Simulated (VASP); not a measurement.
# Nb: structure and properties in VASP, part 3 of 3

Aim: relax Nb with LDA, compute its properties on that cell and hold them against experiment. Left out of this account: 1 further run (phonons: it ended without a result to show). The start is a cell from a database of measured crystal structures.

VASP 6.6.1; LDA; plane waves and PAW (Nb_sv).

Still holding for the runs below: This run has no spin polarisation. Its electron count is odd, so without a moment it is a metal by construction.

So far. Step 5 (Bands along the symmetry lines (LDA)): There is no gap at this level. Step 6 (Total and projected DOS (LDA)): The finer mesh and the other smearing move the Fermi level by -0.04 eV from the 10×10×10 run, a small shift, which tests the Fermi level alone. Of the states within 0.3 eV of the Fermi level, the largest shares in the PAW spheres are Nb d 57 % and Nb p 6 %. The rest lies in smaller channels or between the spheres. The relaxed cell has a = 3.239 Å (conventional setting).

## 7. Core-level energies (LDA)

ICORELEVEL = 1 prints the core eigenvalues in the potential of the ground state.

Input file INCAR:

```
SYSTEM = Nb
PREC = Accurate
ENCUT = 400
EDIFF = 1E-06
NELM = 100
ISMEAR = 1
SIGMA = 0.2
LREAL = .FALSE.
ALGO = Normal
GGA = CA
NBANDS = 12
LASPH = .TRUE.
LORBIT = 11
LWAVE = .FALSE.
LCHARG = .FALSE.
KPAR = 2
ICORELEVEL = 1
```

Input file POSCAR:

```
Nb
1.0
   -1.6195897440      1.6195897440      1.6195897440
    1.6195897440     -1.6195897440      1.6195897440
    1.6195897440      1.6195897440     -1.6195897440
Nb
1
Direct
    0.0000000000      0.0000000000      0.0000000000
```

Input file KPOINTS:

```
Automatic mesh
0
Gamma
10 10 10
0 0 0
```

Potentials, in the order of the species: Nb_sv (LDA family, release 64).

Launch:

```sh
$ mpirun -np 2 vasp_std
```

What it wrote:

```text
[... set-up lines as in an earlier step ...]
 entering main loop
       N       E                     dE             d eps       ncg     rms          rms(c)
[... 1 cycle as in an earlier step ...]
DAV:   2    -0.728724449368E+01   -0.11266E+03   -0.10883E+03  1220   0.360E+02
DAV:   3    -0.114115773839E+02   -0.41243E+01   -0.39554E+01  1640   0.608E+01
DAV:   4    -0.116247695346E+02   -0.21319E+00   -0.21125E+00  1544   0.116E+01
DAV:   5    -0.116343040285E+02   -0.95345E-02   -0.95312E-02  1696   0.216E+00    0.800E+00
DAV:   6    -0.112715211125E+02    0.36278E+00   -0.53558E-01  1836   0.917E+00    0.288E+00
DAV:   7    -0.112272266935E+02    0.44294E-01   -0.15505E-01  1848   0.474E+00    0.820E-01
DAV:   8    -0.112299985261E+02   -0.27718E-02   -0.98895E-03  1404   0.124E+00    0.366E-02
DAV:   9    -0.112300189595E+02   -0.20433E-04   -0.56855E-04  1800   0.218E-01    0.277E-02
DAV:  10    -0.112300217837E+02   -0.28242E-05   -0.96724E-06  1484   0.314E-02    0.158E-02
DAV:  11    -0.112300181243E+02    0.36594E-05   -0.42580E-06  1404   0.333E-02    0.264E-03
DAV:  12    -0.112300180734E+02    0.50878E-07   -0.64377E-08   800   0.366E-03
   1 F= -.11230018E+02 E0= -.11228984E+02  d E =-.310295E-02
```

Run time: 2 s. Hardware: 2 MPI ranks of Intel Xeon 6975P-C (Granite Rapids), shared host; peak memory 0.21 GiB.

Parts of OUTCAR (step 7):

```text
   NELECT =      13.0000    total number of electrons

 the core state eigenenergies are
   1-  1s -18688.6105  2s  -2603.3966  2p  -2326.9547  3s   -420.2607  3p   -329.5329
       3d   -180.2231

 E-fermi :  11.8666

  Total       -0.0013888     -0.0013888     -0.0013888      0.0000000      0.0000000     -0.0000000
  in kB       -0.1309388     -0.1309388     -0.1309388      0.0000000      0.0000000     -0.0000000
  external PRESSURE =      -0.1309388 kB  Pullay stress =       0.0000000 kB

  FREE ENERGIE OF THE ION-ELECTRON SYSTEM (eV)
  ---------------------------------------------------
  free  energy   TOTEN  =       -11.2300180734 eV

  energy  without entropy=      -11.2269151279  energy(sigma->0) =      -11.22898376

[... 16 parts as in an earlier step ...]

[... 2 further parts left out ...]
```

These are scalar-relativistic Kohn-Sham levels of the ground state, with no core hole, so they are not binding energies.

This step gave:

```
bands                : 12
irreducible k-points : 47
free energy (TOTEN)  : -11.23 eV
Fermi energy         : 11.87 eV
pressure             : -0.01309 GPa
```

Kohn-Sham core levels. Core levels, by row:

```csv
atom,shell,level below the Fermi level (eV)
Nb1,1s,18700
Nb1,2s,2615
Nb1,2p,2339
Nb1,3s,432.1
Nb1,3p,341.4
Nb1,3d,192.1
```

## 8. Independent-particle dielectric function (LDA)

LOPTICS sums transitions from filled to empty bands. The mesh is finer than in the run before. NBANDS is raised for it.

INCAR, as its differences from that of step 7:

```diff
@@ -10,3 +10,3 @@
 GGA = CA
-NBANDS = 12
+NBANDS = 14
 LASPH = .TRUE.
@@ -16,2 +16,4 @@
 KPAR = 2
-ICORELEVEL = 1
+LOPTICS = .TRUE.
+NEDOS = 1500
+CSHIFT = 0.1
```

POSCAR is that of step 7.

Input file KPOINTS:

```
Automatic mesh
0
Gamma
14 14 14
0 0 0
```

Launch:

```sh
$ mpirun -np 2 vasp_std
```

What it wrote:

```text
[... set-up lines as in an earlier step ...]
 entering main loop
       N       E                     dE             d eps       ncg     rms          rms(c)
DAV:   1     0.100817324448E+03    0.10082E+03   -0.61115E+03  2952   0.779E+02
DAV:   2    -0.837677347346E+01   -0.10919E+03   -0.10441E+03  3374   0.313E+02
DAV:   3    -0.115169293769E+02   -0.31402E+01   -0.30542E+01  4164   0.484E+01
DAV:   4    -0.116556614330E+02   -0.13873E+00   -0.13849E+00  3788   0.892E+00
DAV:   5    -0.116602276713E+02   -0.45662E-02   -0.45653E-02  4252   0.133E+00    0.801E+00
DAV:   6    -0.112898344395E+02    0.37039E+00   -0.41397E-01  4536   0.791E+00    0.288E+00
DAV:   7    -0.112438885407E+02    0.45946E-01   -0.12344E-01  4902   0.411E+00    0.832E-01
DAV:   8    -0.112466055692E+02   -0.27170E-02   -0.96916E-03  3188   0.110E+00    0.553E-02
DAV:   9    -0.112466310116E+02   -0.25442E-04   -0.65022E-04  4540   0.211E-01    0.285E-02
DAV:  10    -0.112466346173E+02   -0.36056E-05   -0.12970E-05  3322   0.298E-02    0.172E-02
DAV:  11    -0.112466312278E+02    0.33895E-05   -0.50693E-06  3730   0.298E-02    0.262E-03
DAV:  12    -0.112466311750E+02    0.52727E-07   -0.76356E-08  1792   0.380E-03
   1 F= -.11246631E+02 E0= -.11246510E+02  d E =-.362069E-03
 optical routines
 imaginary and real dielectric function
 recalculating local potential from charge density
 direction            1
 direction            2
 direction            3
```

It took 4 s on 2 MPI ranks; peak memory 0.26 GiB; 7 s of CPU time.

Parts of OUTCAR (step 8):

```text
   k-points           NKPTS =    104   k-points in BZ     NKDIM =    104   number of bands    NBANDS=     14

   NELECT =      13.0000    total number of electrons

 E-fermi :  11.8582

 k-point     1 :       0.0000    0.0000    0.0000
  band No.  band energies     occupation
      1     -42.1647      2.00000
      2     -17.4793      2.00000
      3     -17.4793      2.00000
      4     -17.4793      2.00000
      5       5.8306      2.00000
      6      12.1512     -0.05837
      7      12.1512     -0.05837
      8      12.1512     -0.05837
      9      15.2543     -0.00000
     10      15.2543     -0.00000
    ...

  Total        0.0681293      0.0681293      0.0681293      0.0000000      0.0000000     -0.0000000
  in kB        6.4234672      6.4234672      6.4234672      0.0000000      0.0000000     -0.0000000
  external PRESSURE =       6.4234672 kB  Pullay stress =       0.0000000 kB

 POSITION                                       TOTAL-FORCE (eV/Angst)
 -----------------------------------------------------------------------------------
      0.00000      0.00000      0.00000        -0.000000      0.000000     -0.000000
 -----------------------------------------------------------------------------------
    total drift:                                0.000000      0.000000      0.000000

  FREE ENERGIE OF THE ION-ELECTRON SYSTEM (eV)
  ---------------------------------------------------
  free  energy   TOTEN  =       -11.2466311750 eV

  energy  without entropy=      -11.2462691064  energy(sigma->0) =      -11.24651049

 plasma frequency squared (from intraband transitions) (eV^2)
  --------------------------------------------------------------------------------------
     120.035      -0.000      -0.000
       0.000     120.035       0.000
       0.000       0.000     120.035

[... 7 parts as in an earlier step ...]

[... 9 further parts left out ...]
```

These are independent-particle spectra without excitons or local fields, and fine structure depends on the mesh and on CSHIFT. The intraband (Drude) part is not in this spectrum.

Numbers from this step:

```
bands                   : 14
irreducible k-points    : 104
free energy (TOTEN)     : -11.25 eV
energy at zero smearing : -11.25 eV
Fermi energy            : 11.86 eV
pressure                : 0.6423 GPa
```

The imaginary dielectric function, xx has structure finer than the step of the table below, so its rows give means over 0.5 eV, whole bins alone (the curve runs from 0 to 25.0 eV). Peaks (eV: height): 0.19: 35.4, 2.12: 28.8, 4.68: 23.8.

Imaginary dielectric function, xx against photon energy; means over each step:

photon energy (eV), imaginary dielectric function, xx and a bar:
```
      0.5        7.9 #########
      1.0        9.1 ##########
      1.5       15.5 #################
      2.0       26.8 ##############################
      2.5       23.3 ##########################
      3.0       19.1 #####################
      3.5       16.1 ##################
      4.0       15.7 ##################
      4.5       20.6 #######################
      5.0       18.9 #####################
      5.5       10.5 ############
      6.0        7.1 ########
      6.5        5.3 ######
      7.0        3.1 ###
      7.5        3.3 ####
      8.0        3.5 ####
      8.5        1.8 ##
      9.0        1.4 #
      9.5        1.0 #
     10.0        0.8 #
     10.5        1.1 #
     11.0        2.0 ##
     11.5        1.7 ##
     12.0        2.1 ##
     12.5        1.9 ##
     13.0        2.3 ##
     13.5        1.8 ##
     14.0        2.5 ###
     14.5        2.7 ###
     15.0        2.9 ###
     15.5        2.4 ###
     16.0        2.5 ###
     16.5        1.9 ##
     17.0        1.7 ##
     17.5        0.9 #
     18.0        0.7 #
     18.5        0.6 #
     19.0        0.4 
     19.5        0.6 #
     20.0        0.6 #
     20.5        0.6 #
     21.0        0.5 
     21.5        0.4 
     22.0        0.3 
     22.5        0.3 
     23.0        0.2 
     23.5        0.2 
     24.0        0.2 
     24.5        0.1
```

Real dielectric function, xx against photon energy:

photon energy (eV), real dielectric function, xx and a bar from the least value:
```
      0.0       71.6 ##############################
      0.5       18.5 ##########
      1.0       30.5 ###############
      1.5       27.9 ##############
      2.0       20.7 ###########
      2.5        7.7 ######
      3.0        6.8 ######
      3.5        6.2 ######
      4.0        4.5 #####
      4.5        4.9 #####
      5.0       -7.4 #
      5.5       -9.3 
      6.0       -6.4 #
      6.5       -5.8 #
      7.0       -4.7 ##
      7.5       -2.1 ###
      8.0       -4.0 ##
      8.5       -2.7 ##
      9.0       -1.7 ###
      9.5       -1.4 ###
     10.0       -0.2 ###
     10.5        0.9 ####
     11.0        0.5 ####
     11.5        0.6 ####
     12.0        0.3 ####
     12.5        0.9 ####
     13.0        0.0 ###
     13.5        0.8 ####
     14.0        0.9 ####
     14.5        0.4 ####
     15.0        0.0 ###
     15.5       -0.4 ###
     16.0       -1.0 ###
     16.5       -0.8 ###
     17.0       -1.1 ###
     17.5       -1.2 ###
     18.0       -0.6 ###
     18.5       -0.5 ###
     19.0       -0.2 ###
     19.5       -0.1 ###
     20.0        0.1 ###
     20.5       -0.1 ###
     21.0        0.0 ###
     21.5        0.0 ###
     22.0        0.1 ####
     22.5        0.2 ####
     23.0        0.3 ####
     23.5        0.4 ####
     24.0        0.4 ####
     24.5        0.5 ####
```

At these settings, which differ from those of the relaxation, the cell is under a pressure of 0.6 GPa.

## 9. Band structure (LDA), changed input

Levels along the symmetry lines show where the bands peak and cross; KPOINTS_OPT computes them in the converged potential. Some settings are moved from the usual, to see what they do.

Input file INCAR:

```
SYSTEM = Nb
PREC = Accurate
ENCUT = 400
EDIFF = 1E-08
NELM = 100
ISMEAR = 1
SIGMA = 0.2
LREAL = .FALSE.
ALGO = Normal
GGA = CA
NBANDS = 17
LASPH = .TRUE.
LORBIT = 11
LWAVE = .FALSE.
LCHARG = .FALSE.
KPAR = 2
```

POSCAR is that of step 8.

Input file KPOINTS:

```
Automatic mesh
0
Gamma
10 10 10
0 0 0
```

Input file KPOINTS_OPT:

```
Line mode
16
Line-mode
Reciprocal
  0.00000000   0.00000000   0.00000000 GAMMA
  0.50000000  -0.50000000   0.50000000 H

  0.50000000  -0.50000000   0.50000000 H
  0.00000000   0.00000000   0.50000000 N

  0.00000000   0.00000000   0.50000000 N
  0.00000000   0.00000000   0.00000000 GAMMA

  0.00000000   0.00000000   0.00000000 GAMMA
  0.25000000   0.25000000   0.25000000 P

  0.25000000   0.25000000   0.25000000 P
  0.50000000  -0.50000000   0.50000000 H

  0.25000000   0.25000000   0.25000000 P
  0.00000000   0.00000000   0.50000000 N
```

Launch:

```sh
$ mpirun -np 2 vasp_std
```

What it wrote:

```text
[... set-up lines as in an earlier step ...]
 entering main loop
       N       E                     dE             d eps       ncg     rms          rms(c)
[... 10 cycles as in an earlier step ...]
DAV:  11    -0.112300181412E+02    0.37174E-05   -0.32098E-06  2183   0.207E-02    0.278E-03
DAV:  12    -0.112300180770E+02    0.64249E-07   -0.12063E-07  2439   0.336E-03    0.764E-04
DAV:  13    -0.112300180729E+02    0.40363E-08   -0.32412E-09  1552   0.637E-04
   1 F= -.11230018E+02 E0= -.11228984E+02  d E =-.310288E-02
 Start KPOINTS_OPT (optional k-point list driver)
k-point batch [1-47\96]
       N       E                     dE             ncg
DAV:   1    -0.169061033026E+04   -0.20575E+05     1622
DAV:   2    -0.689249361903E+04   -0.52019E+04     1760
DAV:   3    -0.701920630902E+04   -0.12671E+03     2330
DAV:   4    -0.702337110817E+04   -0.41648E+01     2052
DAV:   5    -0.702350312849E+04   -0.13202E+00     2390
DAV:   6    -0.702350488242E+04   -0.17539E-02     2077
DAV:   7    -0.702350492062E+04   -0.38204E-04     2415
DAV:   8    -0.702350492242E+04   -0.17987E-05     1870
DAV:   9    -0.702350492254E+04   -0.11266E-06     1753
DAV:  10    -0.702350492254E+04   -0.89922E-08     1289
[...]
k-point batch [95-96\96]
       N       E                     dE             ncg
DAV:   1     0.204432669400E+05   -0.11665E+04       76
DAV:   2     0.202637002191E+05   -0.17957E+03       69
DAV:   3     0.202601538962E+05   -0.35463E+01      104
DAV:   4     0.202599798264E+05   -0.17407E+00       80
DAV:   5     0.202599689018E+05   -0.10925E-01      112
DAV:   6     0.202599688748E+05   -0.27004E-04       88
DAV:   7     0.202599688744E+05   -0.33493E-06      120
DAV:   8     0.202599688744E+05   -0.11314E-08       80
```

It took 4.8 s on 2 MPI ranks; peak memory 0.23 GiB; 8.7 s of CPU time.

OUTCAR, selected parts (step 9):

```text
   NELECT =      13.0000    total number of electrons

 E-fermi :  11.8665

 k-point     1 :       0.0000    0.0000    0.0000
  band No.  band energies     occupation
      1     -42.1459      2.00000
      2     -17.4615      2.00000
      3     -17.4615      2.00000
      4     -17.4615      2.00000
      5       5.8323      2.00000
      6      12.1625     -0.05709
      7      12.1625     -0.05709
      8      12.1625     -0.05709
      9      15.2642     -0.00000
     10      15.2642     -0.00000
    ...

  Total       -0.0002583     -0.0002583     -0.0002583     -0.0000000      0.0000000     -0.0000000
  in kB       -0.0243553     -0.0243553     -0.0243553     -0.0000000      0.0000000     -0.0000000
  external PRESSURE =      -0.0243553 kB  Pullay stress =       0.0000000 kB

 POSITION                                       TOTAL-FORCE (eV/Angst)
 -----------------------------------------------------------------------------------
      0.00000      0.00000      0.00000        -0.000000     -0.000000     -0.000000
 -----------------------------------------------------------------------------------
    total drift:                                0.000000     -0.000000      0.000000

  FREE ENERGIE OF THE ION-ELECTRON SYSTEM (eV)
  ---------------------------------------------------
  free  energy   TOTEN  =       -11.2300180729 eV

  energy  without entropy=      -11.2269151880  energy(sigma->0) =      -11.22898378

[... 9 parts as in an earlier step ...]

[... 8 further parts left out ...]
```

This step gave:

| Quantity | Value |
| --- | --- |
| SCF cycles | 13 |
| bands | 17 |
| irreducible k-points | 47 |
| free energy (TOTEN) | -11.23 eV |
| energy at zero smearing | -11.23 eV |
| Fermi energy | 11.87 eV |
| pressure | -0.002436 GPa |

Electronic bands along the path, in eV, zero at the Fermi level; # counts the bands kept:

```csv
point,#1,#2,#3,#4,#5,#6
Γ,-6.03,0.30,0.30,0.30,3.40,3.40
0.53 of the way,-2.35,-1.67,1.17,1.17,2.89,5.18
H,-4.12,-4.12,6.01,6.01,6.01,9.55
0.53 of the way,-3.01,-1.69,0.48,1.70,6.47,8.37
N,-4.01,-1.89,2.62,3.47,4.20,6.87
0.47 of the way,-3.92,-1.05,-0.09,2.92,3.13,3.60
Γ,-6.03,0.30,0.30,0.30,3.40,3.40
0.47 of the way,-3.26,-1.16,-1.16,3.38,3.38,4.41
P,-1.14,-1.14,-1.14,4.35,4.35,9.96
0.47 of the way,-1.73,-1.54,-1.54,3.98,3.98,10.99
H,-4.12,-4.12,6.01,6.01,6.01,9.55
jump to P,-1.14,-1.14,-1.14,4.35,4.35,9.96
0.47 of the way,-2.59,-1.85,0.64,3.91,4.28,9.49
N,-4.01,-1.89,2.62,3.47,4.20,6.87
```

The electronic bands as a text plot (rows in eV, shown from -6.0 to 3.1 only):

```
    2.9 | *    * *          *    * **
    2.6 |               *    *    *      *                      *
    2.2 |  *  *            *  *
    1.8 |    *  *       *** *     *                     *      *
    1.4 |   *                  *   *                          *
    1.0 |   *  *                        *
    0.6 | ** **          *      *   *  *               *
    0.3 |****              *        ****                     *
   -0.1 |    *                   ****   *             *     *
   -0.5 |                 *       **     *
   -0.9 |     *                  *        *   ** ***       *
   -1.3 |                  *    *          * * **   *      *
   -1.6 |      *         *  * **            ***  *   *      **
   -2.0 |                    *              *       *         ***
   -2.4 |      **                                 **  *      *
   -2.8 |     *  *      *                  *           *
   -3.2 |    *   *      ***                             *     *
   -3.6 |         *    *   *                                   *
   -3.9 |          ****     ******        *              **     *
   -4.3 |                                *
   -4.7 |   *                     *
   -5.1 |  *                       *
   -5.5 | *                         *   *
   -5.8 |*                           ***
         Γ           H       N        Γ         P        H|P    N
```

Against the sound run “Bands along the symmetry lines (LDA)”, the energy at zero smearing moves by -0.0 meV an atom, the pressure by +0.00 GPa and the Fermi level by +0.00 eV.

## 10. Summary of results

```
relaxed volume                            : 16.99 Å³/atom
relaxed conventional cell a, b, c         : 3.239, 3.239, 3.239 Å
space group after relaxing, within 0.02 Å : Im-3m (No. 229)
band gap                                  : none, a metal
DOS at the Fermi level                    : 1.68 states/eV/cell
shallowest level of the frozen cores      : Nb1 3d, 192.1 eV deep
```

In words: With LDA, Nb relaxes to 16.99 Å³/atom in space group Im-3m (held by the symmetry of the run) and comes out as a metal. Against the listed cell the volume lies -5.5 %. Bands along the symmetry lines (LDA): Of the bands kept, 2 cross the Fermi level on this path. Band structure (LDA), changed input: Of the bands kept, 2 cross the Fermi level on this path. Spin-orbit coupling is left out; it would split some degenerate bands. The k-sampling is coarse for a metal, so the Fermi level, pressures and the shape of the cell carry errors. No search among competing phases was made. All values are for a static lattice at zero temperature.

Calculation against experiment:

```
              quantity  measured             LDA
lattice constant a (Å)    3.3058  3.239 (-2.0 %)
```

Measured values from pmc:8509643 (2021).

**Verdict.** The lattice constant a is off by -2.0 %: a clear miss. The grades are ours: good and fair within 0.7 and 1.5 % for the lattice constant a. Zero-point motion and thermal expansion are not in the computed lattice constants.

[Lines on the potential files, build, host, timing and source positions are cut from VASP's logs without a mark.]

[Logs are printed without paths, hosts, clocks, repeated set-up lines and the standing remarks that a program may print on its own settings, such as how far it seeks lower states.]

[Hosts, paths, dates, database ids (printed as entryN), source tags and the programs' standing remarks are cut or masked in the printed files.]

[A measured line is paired with the nearest computed mode of its activity, which favours agreement.]

[In band tables of VASP the shares of atoms and orbitals are scaled to a sum of 1 inside the atoms' spheres.]
